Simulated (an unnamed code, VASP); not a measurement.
## NiTe2: VASP beside the unnamed code

One calculation is typed for both programs; each brings its own data sets. How far apart do they land? Of the first pair: The structure shown is the start of the unnamed-code relaxation below; VASP solves that cell, so the two are compared at the walk's first step.

Method: plane waves, with VASP 6.6.1 beside it; PBE, in the unnamed code.

## (1) Starting point

The cell holds 3 atoms: 2 Te and 1 Ni. Its edges and angles: a = 3.905 Å, b = 3.905 Å, c = 28.759 Å, α = 90.0°, β = 90.0°, γ = 120.0°. Vacuum lies along c. The height across the vacuum is the one that the program set for its solve, not the one typed.

## (2) the unnamed code: relaxation, PBE

The unnamed code runs on its default PAW (the set named soft_2) files.

The two programs are compared at the cell with which this relaxation starts, whose forces are those of its first step.

input.yaml reads:

```yaml
crystal:
  lattice:
    - [3.90519217, 0.0, 0.0]
    - [-1.95259608, 3.38199562, 0.0]
    - [0.0, 0.0, 18.5631]
  atoms:
    - { symbol: Te, position: [0.0, 0.0, 0.5667917] }
    - { symbol: Te, position: [0.66666667, 0.33333333, 0.4332083] }
    - { symbol: Ni, position: [0.33333333, 0.66666667, 0.5], spin: 1.0 }
  periodic: [true, true, false]
magnetization:
  spin_polarized: true
kpoints:
  mp_grid: { grid: [8, 8, 1] }
scf:
  occupations: { method: fermi_dirac, width: 0.05 }
hamiltonian:
  xc: pbe
  pseudopotentials: { kind: paw }
output:
  forces: true
  stress: true
relax:
  f_tol: 0.02
  max_steps: 50
  cell: {}
```

The run is started by

```console
dft run input.yaml --threads 4 --pin off --max-ram 8192MiB --backend cpu --events-out ev --progress --plain --runs-dir out
```

Numbers of over 12 decimals in the logs are rounded to 6 here.

The program printed:

```text
Warning: crystal.periodic: the lattice vector that does not repeat stood 0.000° off the slab's normal, 18.563 Å along it as the deck builds it. The run solves the slab on a vector along the normal, 28.759 Å long, with every atom where it was (on the deck's vector they left 16.08 Å outside them, and the widest stretch free of ions among them is 1.24 Å). A fractional position that the run reports is one of the run's ce [...]
crystal.periodic: the lattice vector that does not repeat stood 0.000° off the slab's normal, 18.563 Å along it as the deck builds it. The run solves the slab on a vector along the normal, 28.759 Å long, with every atom where it was (on the deck's vector they left 16.08 Å outside them, and the widest stretch free of ions among them is 1.24 Å). A fractional position that the run reports is one of the run's cell, which [...]
Engine: dft, x86_64-unknown-linux-gnu
Pseudopotentials: kind: paw
Pseudopotential: Te, paw, valence charge 16, recommended cutoff 420 eV (normal), Te.paw
Pseudopotential: Ni, paw, valence charge 18, recommended cutoff 420 eV (normal), Ni.paw
Functional definition: PBE
  parameter kappa = 0.804
  parameter beta = 0.066725
  exchange = pbe_x(kappa = kappa, mu = beta*pi^2/3)
  correlation = pbe_c(beta = beta)
Crystal: 3 atoms, lattice volume = 379.836 Å³
Basis set: ecut = 420 eV, 7513 PW (Γ), exchange–correlation on 54×54×400 points (8 copies of the dense FFT grid, shifted against one another)
Bands: 31, of which v1, the nominal top of the filled ones, is band 25 counted from 1 (24 counted from 0)
Symmetry: 12 space group operations
Space group: P-3m1 (ITA 164), of the structure as read, at distance tolerance 7.2e-5 Å
Magnetic group: BNS 164.85 (UNI 1315), of the structure as read, at distance tolerance 7.2e-5 Å
k-points: 10 of 64
Non-local potential: Te, projectors of the file, l = 0: 2, l = 1: 2, l = 2: 2, l = 3: 2
Non-local potential: Ni, projectors of the file, l = 0: 3, l = 1: 2, l = 2: 3, l = 3: 1
PAW form: soft (Blöchl's): semilocal exchange-correlation on the pseudo side does not see the compensation charge
PAW one-centre angular grid: Te, 590 points (default); XC on 64 Gauss nodes
PAW one-centre angular grid: Ni, 590 points (default); XC on 64 Gauss nodes
Initial density: superposition of atomic densities (neutral atoms: chi_scale 0, normalization atom)
Starting moments: Σ|m| = 1 μB on 1 of 3 sites
Initial wavefunctions: pseudopotential atomic-orbital guess
Functional: x = pbe(κ = 0.804, μ = 0.219515), c = pbe(β = 0.066725)
SCF iter   1: F=—  HF=-19798.023090 eV  |F-HF|=—  |Δ(HF+E_count)|=         —  Δρ=1.90e-2 (↑8.68e-3 ↓1.90e-2)  dr2=1.69e0  dr2_m=4.60e-1  M=0.121 μB ∫|m|=0.805 μB  β_m=0.30  ethr=3.10e-3  ⟨swp⟩=17.2  Hψ=4444  notcnv=0
Mixer restart at iter 1: flushing history
[...]
SCF iter   3: F=—  HF=-19800.107098 eV  |F-HF|=—  |Δ(HF+E_count)|=   1.62e-6  Δρ=5.56e-5 (↑3.28e-5 ↓5.56e-5)  dr2=1.46e-5  dr2_m=9.42e-7  M=0.000 μB ∫|m|=0.000 μB  β_m=0.43  ethr=3.76e-8  ⟨swp⟩=3.0  Hψ=1247  notcnv=0
SCF iter   4: F=—  HF=-19800.107099 eV  |F-HF|=—  |Δ(HF+E_count)|=   7.58e-7  Δρ=9.72e-6 (↑9.72e-6 ↓6.71e-6)  dr2=3.60e-7  dr2_m=8.53e-8  M=0.000 μB ∫|m|=0.000 μB  β_m=0.47  ethr=2.92e-8  ⟨swp⟩=3.1  Hψ=1158  notcnv=0
SCF iter   5: F=—  HF=-19800.107099 eV  |F-HF|=—  |Δ(HF+E_count)|=   2.79e-7  Δρ=6.19e-6 (↑2.86e-6 ↓6.19e-6)  dr2=2.37e-7  dr2_m=1.13e-8  M=0.000 μB ∫|m|=0.000 μB  β_m=0.71  ethr=7.21e-10  ⟨swp⟩=3.5  Hψ=1347  notcnv=0
SCF iter   6: F=—  HF=-19800.107100 eV  |F-HF|=—  |Δ(HF+E_count)|=   3.30e-7  Δρ=2.69e-6 (↑1.83e-6 ↓2.69e-6)  dr2=5.69e-8  dr2_m=7.36e-10  M=0.000 μB ∫|m|=0.000 μB  β_m=0.75  ethr=4.75e-10  ⟨swp⟩=2.9  Hψ=984  notcnv=0
SCF iter   7: F=—  HF=-19800.107100 eV  |F-HF|=—  |Δ(HF+E_count)|=   8.42e-8  Δρ=7.07e-7 (↑7.07e-7 ↓6.71e-7)  dr2=5.63e-9  dr2_m=2.23e-12  M=-0.000 μB ∫|m|=0.000 μB  β_m=0.81  ethr=1.14e-10  ⟨swp⟩=3.0  Hψ=1308  notcnv=0
SCF iter   8: F=—  HF=-19800.107100 eV  |F-HF|=—  |Δ(HF+E_count)|=   8.22e-9  Δρ=4.98e-7 (↑4.98e-7 ↓4.66e-7)  dr2=2.71e-9  dr2_m=1.24e-12  M=-0.000 μB ∫|m|=0.000 μB  β_m=0.91  ethr=1.13e-11  ⟨swp⟩=3.0  Hψ=1040  notcnv=0
SCF iter   9: F=-19800.107100 eV  HF=-19800.107100 eV  |F-HF|=7.28e-12  |Δ(HF+E_count)|=   1.47e-9  Δρ=5.48e-8 (↑5.48e-8 ↓5.32e-8)  dr2=2.15e-11  dr2_m=8.99e-14  M=0.000 μB ∫|m|=0.000 μB  ethr=5.42e-12  ⟨swp⟩=3.8  Hψ=2862  notcnv=0
the starting moments were not kept: the SCF closed with an absolute magnetisation of 2.6e-7 μB, where they sum to 1 μB in size (1 site). That is at most 0.1 of that sum. Measured as dr2_m measures the in/out step, that magnetisation stands 6.1e-15 eV from none, at or under the dr2_threshold of 8.6e-9 eV: it is no larger than a step whose dr2_m would equal this threshold.
SCF 10 converged in 9 iterations: F = -19800.107100 eV  dr2 = 2.15e-11
relax step  10: F+E_penalty+E_count = -19800.10709970 eV  Δ(F+E_penalty+E_count) = -2.776e-4 eV  max|allowed force component| = 7.575e-4 eV/Å  Δτ_max = 0.0067 Å  P = -0.011 N/m  Ω = 348.237 Å³  energy of the carried Pulay correction = +1.310e-3 eV  fix = [c, alpha, beta]  reactions: c -0.000 N/m  (9 SCF iters, dr2 threshold 8.63e-9 eV, accepted)
[...]
spin=Collinear: Resta preconditioning applied to the charge; magnetization (m = ρ↑ − ρ↓) channel mixes plain (no charge-response kernel on spin).
SCF iter   2: F=—  HF=-19800.105724 eV  |F-HF|=—  |Δ(HF+E_count)|=   2.72e-5  Δρ=3.00e-5 (↑3.00e-5 ↓3.00e-5)  dr2=9.30e-6  dr2_m=2.08e-14  M=0.000 μB ∫|m|=0.000 μB  β_m=0.43  ethr=4.71e-8  ⟨swp⟩=3.6  Hψ=1258  notcnv=0
SCF iter   3: F=—  HF=-19800.105729 eV  |F-HF|=—  |Δ(HF+E_count)|=   4.43e-6  Δρ=2.00e-5 (↑2.00e-5 ↓2.00e-5)  dr2=3.07e-6  dr2_m=7.70e-14  M=0.000 μB ∫|m|=0.000 μB  β_m=0.40  ethr=1.86e-8  ⟨swp⟩=2.6  Hψ=1132  notcnv=0
SCF iter   4: F=—  HF=-19800.105729 eV  |F-HF|=—  |Δ(HF+E_count)|=   9.56e-8  Δρ=3.85e-6 (↑3.85e-6 ↓3.85e-6)  dr2=7.88e-8  dr2_m=1.94e-14  M=0.000 μB ∫|m|=0.000 μB  β_m=0.48  ethr=6.14e-9  ⟨swp⟩=3.0  Hψ=916  notcnv=0
SCF iter   5: F=—  HF=-19800.105730 eV  |F-HF|=—  |Δ(HF+E_count)|=   1.33e-6  Δρ=3.92e-6 (↑3.92e-6 ↓3.92e-6)  dr2=2.50e-7  dr2_m=3.57e-15  M=-0.000 μB ∫|m|=0.000 μB  β_m=0.48  ethr=1.58e-10  ⟨swp⟩=4.7  Hψ=1643  notcnv=0
SCF iter   6: F=—  HF=-19800.105731 eV  |F-HF|=—  |Δ(HF+E_count)|=   1.45e-6  Δρ=3.41e-6 (↑3.41e-6 ↓3.41e-6)  dr2=1.61e-7  dr2_m=1.62e-15  M=-0.000 μB ∫|m|=0.000 μB  β_m=0.52  ethr=1.58e-10  ⟨swp⟩=3.0  Hψ=1202  notcnv=0
SCF iter   7: F=—  HF=-19800.105732 eV  |F-HF|=—  |Δ(HF+E_count)|=   6.89e-7  Δρ=8.88e-7 (↑8.88e-7 ↓8.88e-7)  dr2=9.69e-9  dr2_m=2.19e-15  M=-0.000 μB ∫|m|=0.000 μB  β_m=0.71  ethr=1.58e-10  ⟨swp⟩=3.9  Hψ=1416  notcnv=0
SCF iter   8: F=—  HF=-19800.105732 eV  |F-HF|=—  |Δ(HF+E_count)|=   1.75e-8  Δρ=4.05e-7 (↑4.05e-7 ↓4.05e-7)  dr2=1.46e-9  dr2_m=1.23e-15  M=-0.000 μB ∫|m|=0.000 μB  β_m=0.84  ethr=1.94e-11  ⟨swp⟩=3.4  Hψ=1350  notcnv=0
SCF iter   9: F=—  HF=-19800.105732 eV  |F-HF|=—  |Δ(HF+E_count)|=  2.18e-10  Δρ=5.89e-8 (↑5.89e-8 ↓5.88e-8)  dr2=2.13e-11  dr2_m=1.31e-17  M=-0.000 μB ∫|m|=0.000 μB  β_m=0.92  ethr=2.92e-12  ⟨swp⟩=3.1  Hψ=1033  notcnv=0
SCF iter  10: F=—  HF=-19800.105732 eV  |F-HF|=—  |Δ(HF+E_count)|=  5.09e-11  Δρ=3.32e-8 (↑3.30e-8 ↓3.32e-8)  dr2=9.14e-12  dr2_m=2.24e-17  M=0.000 μB ∫|m|=0.000 μB  β_m=0.90  ethr=1.00e-12  ⟨swp⟩=2.0  Hψ=765  notcnv=0
SCF iter  11: F=-19800.105732 eV  HF=-19800.105732 eV  |F-HF|=5.82e-11  |Δ(HF+E_count)|=  8.00e-11  Δρ=7.03e-9 (↑7.03e-9 ↓7.03e-9)  dr2=8.36e-13  dr2_m=2.52e-19  M=-0.000 μB ∫|m|=0.000 μB  ethr=1.00e-12  ⟨swp⟩=6.6  Hψ=3131  notcnv=0
the starting moments were not kept: the SCF closed with an absolute magnetisation of 3.8e-10 μB, where they sum to 1 μB in size (1 site). That is at most 0.1 of that sum. Measured as dr2_m measures the in/out step, that magnetisation stands 1.2e-19 eV from none, at or under the dr2_threshold of 1.9e-11 eV: it is no larger than a step whose dr2_m would equal this threshold.
SCF 11 converged in 11 iterations: F = -19800.105732 eV  dr2 = 8.36e-13
relax step  11: F+E_penalty+E_count = -19800.10573216 eV  Δ(F+E_penalty+E_count) = +1.368e-3 eV  max|allowed force component| = 7.108e-4 eV/Å  Δτ_max = 0.0000 Å  P = -0.010 N/m  Ω = 348.237 Å³  fix = [c, alpha, beta]  reactions: c -0.000 N/m  stress off target by 9.83e-3 N/m on what of the cell is left free  SCF on the basis re-selected at this cell (its energy is not comparable with the rows above)  (11 SCF iters)
basis re-selected at this cell: Δ(F+E_penalty+E_count) = +1.368e-3 eV, ΔP = +0.001 N/m vs the last step (what re-selecting the basis moved, of the pressure what is left beyond the Pulay correction that the steps carried, after the strain that the cell walked since its last selection, with what the two solves' SCF thresholds leave and, on support functions, any second-order correction that the steps lacked; it is no measure of the basis error at this ecutwfc). The dense FFT grid was sized anew with the basis: this SCF ran on 25×25×200 points, the steps before it on 27×27×200, so part of this shift can come from that change (see relax.cell in the input reference). [rest of the remark cut]
SCF converged after 11 iterations
Magnetization: -0.0000 μB (25.0000 up, 25.0000 down)
Absolute magnetization: 0.0000 μB (∫|ρ↑−ρ↓|, with the PAW one-centre terms)
Spin contamination: 0.0000 ħ² per cell (⟨S²⟩ above its minimum at these occupations)
Per-site moments (μB) at R_I (Å): [(3.211090069137447e-11, 1.061932), (3.21109543907747e-11, 1.061932), (-2.1151411589210652e-10, 1.061932)]
Free energy (F): -19800.105732 eV
Harris-Foulkes:  -19800.105732 eV  (|F-HF|=5.82e-11)
Internal energy: -19800.094098 eV  (E = F + TS)
E sigma→0 (E₀):  -19800.099915 eV
Entropy (-TS):   -0.011635 eV (-3.878 meV/atom)
Fermi energy:    -4.459159 eV
--- Per-component energies (eV) ---
  E_band       = -1657.329246
  E_kinetic    = 644.364028
  E_local      = -114773.784471  (includes V_loc(G=0)·N_el)
  E_nonlocal   = 16.286774
  E_hartree    = 57030.792641
  E_xc         = -332.966009
  E_vxc        = -317.061688  (∫ρ·V_xc dr)
  E_paw        = -10956.369340  (= ΣΔE_a)
  E_vpaw       = -1288.719110  (= ΣTr[D̂ρ^β])
  E_aug_tail   = 0.000102  (compensation charges beyond the density's cutoff)
  E_ewald      = 48571.582178
  E_smearing   = -0.011635  (= −TS)
  E_closure    = 0.000000  (closes the sum)
  Σ components = -19800.105732   (vs F -19800.105732, Δ=0.00e0)
--- Forces (eV/Å), atoms counted from 1 ---
  atom   1  Te     0.00000000    -0.00000000    -0.00071080
  atom   2  Te    -0.00000000     0.00000000     0.00071080
  atom   3  Ni     0.00000000     0.00000000     0.00000000
  max |Σ_I F_I| component: 2.89e-19 eV/Å
--- 2D stress c σ (N/m, compression-positive) ---
       -0.009827       0.000000       0.000000
        0.000000      -0.009827      -0.000000
        0.000000      -0.000000      -0.000000
  P = ½ c Tr σ = -0.0098 N/m
--- Relaxed structure (10 steps of the walk, 8 accepted, 1 SCFs on fresh bases) ---
  F+E_penalty+E_count = -19800.10573216 eV   max|allowed force component| = 7.108e-4 eV/Å   (the final SCF, on the basis selected at the relaxed cell)
  cell:  # Å, volume = 348.2367 Å³
    - [3.739226, -2.7640679750031513e-9, 0]
    - [-1.869613, 3.238265, 0]
    - [0, 0, 28.75944402508]
  atoms:
    - { symbol: Te, position: [0, -1.5406552887546735e-18, 0.371495] }
    - { symbol: Te, position: [0.666667, 0.333333, 0.273966] }
    - { symbol: Ni, position: [0.333333, 0.666667, 0.322731] }
```

Run time: 18 s. Hardware: 4 threads of AMD EPYC 9R45 (Zen 5), shared host; peak memory 0.91 GiB.

(Continued in part 2 of 2.)

[Lines on the potential files, build, host, timing and source positions are cut from VASP's logs without a mark.]

[Logs are printed without paths, hosts, clocks, repeated set-up lines and the standing remarks that a program may print on its own settings, such as how far it seeks lower states.]

[Hosts, paths, dates, database ids (printed as entryN), source tags and the programs' standing remarks are cut or masked in the printed files.]

[VASP runs that did not converge can be left out without a line of their own.]
